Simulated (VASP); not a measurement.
# B16As15 (a cell with a defect) in VASP: further runs, part 2 of 2

VASP 6.6.1. Earlier steps stand in the parts before.

### Step 3. Electric field gradients, PBE, collinear spin

The input, INCAR:

```
PREC = Accurate
ENCUT = 420
EDIFF = 1E-8
ISMEAR = -1
SIGMA = 0.01
LREAL = False
LASPH = True
NELM = 200
ALGO = Normal
ISIF = 2
LWAVE = False
LCHARG = False
ISPIN = 2
MAGMOM = 0.03 0.03 0.03 0.01 0.03 0.03 0.03 0.03 0.03 0.03 0.01 0.03 0.03 0.01 0.01 0.03 0.01 0.01 0.01 0.01 0.02 0.01 0.02 0.01 0.01 0.01 0.01 0.01 0.02 0.01 0.01
LORBIT = 11
NUPDOWN = 1.0
GGA = PE
LEFG = True
NELECT = 121.0
NBANDS = 86
GGA_COMPAT = False
```

The input, KPOINTS:

```
Automatic mesh
0
Gamma
  1 1 1
  0.25 0.25 0.25
```

The input, POSCAR:

```
B16As15
1.0
   -4.8093417967      4.8093417967     -4.8093417967
    4.8093417967      4.8093417967      4.8093417967
    4.8093417967     -4.8093417967     -4.8093417967
B As
16 15
Direct
    0.0000000000      0.0000000000      0.7500000000
    0.0000000000      0.2500000000      0.5000000000
    0.0000000000      0.5000000000      0.2500000000
    0.0000000000      0.7500000000      0.0000000000
    0.2500000000      0.0000000000      0.5000000000
    0.2500000000      0.2500000000      0.2500000000
    0.2500000000      0.5000000000      0.0000000000
    0.2500000000      0.7500000000      0.7500000000
    0.5000000000      0.0000000000      0.2500000000
    0.5000000000      0.2500000000      0.0000000000
    0.5000000000      0.5000000000      0.7500000000
    0.5000000000      0.7500000000      0.5000000000
    0.7500000000      0.0000000000      0.0000000000
    0.7500000000      0.2500000000      0.7500000000
    0.7500000000      0.5000000000      0.5000000000
    0.7500000000      0.7500000000      0.2500000000
    0.0000000000      0.0000000000      0.0000000000
    0.0000000000      0.2500000000      0.7500000000
    0.0000000000      0.5000000000      0.5000000000
    0.0000000000      0.7500000000      0.2500000000
    0.2500000000      0.0000000000      0.7500000000
    0.2500000000      0.2500000000      0.5000000000
    0.2500000000      0.5000000000      0.2500000000
    0.2500000000      0.7500000000      0.0000000000
    0.5000000000      0.0000000000      0.5000000000
    0.5000000000      0.2500000000      0.2500000000
    0.5000000000      0.5000000000      0.0000000000
    0.5000000000      0.7500000000      0.7500000000
    0.7500000000      0.0000000000      0.2500000000
    0.7500000000      0.2500000000      0.0000000000
    0.7500000000      0.7500000000      0.5000000000
```

Potentials or basis: VASP PAW PBE potentials, release 64 (B, As).

On the command line:

```
$ cat potpaw_PBE.64/B/POTCAR potpaw_PBE.64/As/POTCAR > POTCAR
$ mpirun -np 1 vasp_std > vasp.out
```

OUTCAR:

```text
PREC = Accurate
   ENCUT = 420
   EDIFF = 1E-8
   ISMEAR = -1
   LREAL = False
   LASPH = True
   NELM = 200
   ISIF = 2
   ISPIN = 2
   LORBIT = 11
   NUPDOWN = 1.0
   GGA = PE
   NELECT = 121.0

 ion  position               nearest neighbor table
   1  0.000  0.000  0.750-  17 2.08  18 2.08  21 2.08  31 2.08
   2  0.000  0.250  0.500-  18 2.08  19 2.08  22 2.08  29 2.08
   3  0.000  0.500  0.250-  19 2.08  20 2.08  23 2.08  30 2.08
   4  0.000  0.750  0.000-  17 2.08  20 2.08  24 2.08
   5  0.250  0.000  0.500-  20 2.08  21 2.08  22 2.08  25 2.08
   6  0.250  0.250  0.250-  17 2.08  22 2.08  23 2.08  26 2.08
   7  0.250  0.500  0.000-  18 2.08  23 2.08  24 2.08  27 2.08
   8  0.250  0.750  0.750-  19 2.08  21 2.08  24 2.08  28 2.08
   9  0.500  0.000  0.250-  24 2.08  25 2.08  26 2.08  29 2.08
  10  0.500  0.250  0.000-  21 2.08  26 2.08  27 2.08  30 2.08
  11  0.500  0.500  0.750-  22 2.08  27 2.08  28 2.08
  12  0.500  0.750  0.500-  23 2.08  25 2.08  28 2.08  31 2.08
  13  0.750  0.000  0.000-  17 2.08  28 2.08  29 2.08  30 2.08
  14  0.750  0.250  0.750-  18 2.08  25 2.08  30 2.08
  15  0.750  0.500  0.500-  19 2.08  26 2.08  31 2.08
  16  0.750  0.750  0.250-  20 2.08  27 2.08  29 2.08  31 2.08
  17  0.000  0.000  0.000-   1 2.08   4 2.08   6 2.08  13 2.08
  18  0.000  0.250  0.750-   1 2.08   2 2.08   7 2.08  14 2.08
  19  0.000  0.500  0.500-   2 2.08   3 2.08   8 2.08  15 2.08
  20  0.000  0.750  0.250-   3 2.08   4 2.08   5 2.08  16 2.08
  21  0.250  0.000  0.750-   1 2.08   5 2.08   8 2.08  10 2.08
[... 8 lines left out ...]
  30  0.750  0.250  0.000-   3 2.08  10 2.08  13 2.08  14 2.08
[... 502 lines left out ...]
   1      -1.600    -1.459     3.059       0.046
   2      -1.600    -1.459     3.059       0.046
   3      -1.600    -1.459     3.059       0.046
   4     -11.950   -11.950    23.900       0.000
   5      -1.600    -1.459     3.058       0.046
   6      -1.600    -1.459     3.058       0.046
[... 23 lines left out ...]
  30     -19.486   -10.134    29.620       0.316
  31     -19.486   -10.134    29.620       0.316
----------------------------------------------------------------------

           NMR quadrupolar parameters

 Cq : quadrupolar parameter    Cq=e*Q*V_zz/h
 eta: asymmetry parameters     (V_yy - V_xx)/ V_zz
 Q  : nuclear electric quadrupole moment in mb (millibarn)
----------------------------------------------------------------------
 ion       Cq(MHz)       eta       Q (mb)
----------------------------------------------------------------------
   1       0.007       0.046       1.000
   2       0.007       0.046       1.000
   3       0.007       0.046       1.000
   4       0.058       0.000       1.000
   5       0.007       0.046       1.000
   6       0.007       0.046       1.000
[... 23 lines left out ...]
  30       0.072       0.316       1.000
  31       0.072       0.316       1.000
----------------------------------------------------------------------

 total charge

# of ion       s       p       d       tot
------------------------------------------
    1        0.650   1.140   0.000   1.790
    2        0.650   1.140   0.000   1.790
    3        0.650   1.140   0.000   1.790
    4        0.671   0.974   0.000   1.645
    5        0.650   1.140   0.000   1.790
    6        0.650   1.140   0.000   1.790
[... 23 lines left out ...]
   30        1.166   1.621   0.080   2.866
   31        1.166   1.621   0.080   2.866
--------------------------------------------------
tot         27.972  41.871   1.205  71.048

 magnetization (x)

# of ion       s       p       d       tot
------------------------------------------
    1        0.001   0.024   0.000   0.026
    2        0.001   0.024   0.000   0.026
    3        0.001   0.024   0.000   0.026
    4       -0.000   0.009   0.000   0.009
    5        0.001   0.024   0.000   0.026
    6        0.001   0.024   0.000   0.026
[... 23 lines left out ...]
   30       -0.000   0.019   0.002   0.021
   31       -0.000   0.019   0.002   0.021
--------------------------------------------------
tot          0.012   0.640   0.031   0.683
```

stdout:

```text
POSCAR found type information on POSCAR B As
 POSCAR found :  2 types and      31 ions
 scaLAPACK will be used
 -----------------------------------------------------------------------------
|                                                                             |
[... 22 lines left out ...]
     0.0000487    -0.5219737    -0.5219737    -0.3396503    -1.2758408    -0.5882917
     0.0000671    -0.5219737    -0.5219737    -0.3396503    -1.2758408    -0.5882917
[... 114 lines left out ...]
ion  20
     0.0000490     0.0268722    -0.0268722    -0.1721782     0.3881438    -0.2982215
     0.0000675     0.0268722    -0.0268722    -0.1721782     0.3881438    -0.2982215
     0.0000929     0.0268722    -0.0268722    -0.1721782     0.3881438    -0.2982215
     0.0001280     0.0268722    -0.0268722    -0.1721782     0.3881438    -0.2982215

     0.0000490     1.5239410    -1.5239410    -7.7749971    18.3014071   -13.4666899
     0.0000675     1.5239
```

Run time: 4.9 min. Hardware: 1 thread of Intel Xeon 8259CL, shared host; peak memory 0.57 GiB.

Results:

```
Free energy                                           : -181.1298 eV
Largest force                                         : 0.793 eV/Å
Net moment                                            : 1.00 μB per cell
Site moments                                          : B +0.03, +0.01 (each value once); As +0.02, +0.03 (each value once) μB
Largest electric field gradient by atom               : B +3.1, +23.9 (each value once); As +29.6, -20.3 (each value once) V/Å²
Valence electrons inside the program's atomic spheres : B 1.79, 1.65 (each value once); As 2.87
```

Forces on the atoms (eV/Å):
```
B    0.018 -0.161  0.018
B    0.161  0.018 -0.018
B    0.018 -0.018  0.161
B    0.458  0.458 -0.458
B   -0.018  0.161  0.018
B   -0.018 -0.018 -0.161
B   -0.018  0.018  0.161
B   -0.018 -0.161 -0.018
B    0.161 -0.018  0.018
B    0.018  0.161 -0.018
B    0.458 -0.458  0.458
B    0.018  0.018 -0.161
B   -0.161  0.018  0.018
B   -0.458 -0.458 -0.458
B   -0.458  0.458  0.458
B   -0.161 -0.018 -0.018
As  -0.414 -0.414  0.282
As   0.414  0.282  0.414
As   0.414 -0.414 -0.282
As  -0.414 -0.282  0.414
As   0.000  0.000  0.000
As  -0.282  0.414 -0.414
As   0.000  0.000  0.000
As  -0.282 -0.414  0.414
As   0.414  0.414  0.282
As   0.414 -0.282 -0.414
As  -0.414  0.414 -0.282
As  -0.414  0.282 -0.414
As   0.000  0.000  0.000
As   0.282  0.414  0.414
As   0.282 -0.414 -0.414
```

Electric field gradients, principal values (V/Å²):
| atom | least | middle | greatest (by size) |
| --- | --- | --- | --- |
| 1 B | -1.459 | -1.600 | 3.059 |
| 2 B | -1.459 | -1.600 | 3.059 |
| 3 B | -1.459 | -1.600 | 3.059 |
| 4 B | -11.950 | -11.950 | 23.900 |
| 5 B | -1.459 | -1.600 | 3.058 |
| 6 B | -1.459 | -1.600 | 3.058 |
| 7 B | -1.459 | -1.600 | 3.059 |
| 8 B | -1.459 | -1.600 | 3.059 |
| 9 B | -1.459 | -1.600 | 3.058 |
| 10 B | -1.459 | -1.600 | 3.059 |
| 11 B | -11.950 | -11.950 | 23.900 |
| 12 B | -1.459 | -1.600 | 3.059 |
| 13 B | -1.459 | -1.600 | 3.059 |
| 14 B | -11.950 | -11.950 | 23.900 |
| 15 B | -11.950 | -11.950 | 23.900 |
| 16 B | -1.459 | -1.600 | 3.059 |
| 17 As | -10.136 | -19.485 | 29.621 |
| 18 As | -10.134 | -19.486 | 29.620 |
| 19 As | -10.134 | -19.486 | 29.620 |
| 20 As | -10.136 | -19.485 | 29.621 |
| 21 As | 10.129 | 10.130 | -20.258 |
| 22 As | -10.136 | -19.486 | 29.621 |
| 23 As | 10.129 | 10.130 | -20.258 |
| 24 As | -10.136 | -19.485 | 29.621 |
| 25 As | -10.136 | -19.486 | 29.621 |
| 26 As | -10.136 | -19.486 | 29.621 |
| 27 As | -10.134 | -19.486 | 29.620 |
| 28 As | -10.134 | -19.486 | 29.620 |
| 29 As | 10.129 | 10.130 | -20.258 |
| 30 As | -10.134 | -19.486 | 29.620 |
| 31 As | -10.134 | -19.486 | 29.620 |

Caveat: the k points lie up to 0.92 Å⁻¹ apart; the cell carries a net charge on a neutralising background, which shifts energy and pressure; without QUAD_EFG the Cq values of the log hold for a quadrupole moment of 1 mb, not for the nuclei; the total moment is fixed, so each spin has its own Fermi level.
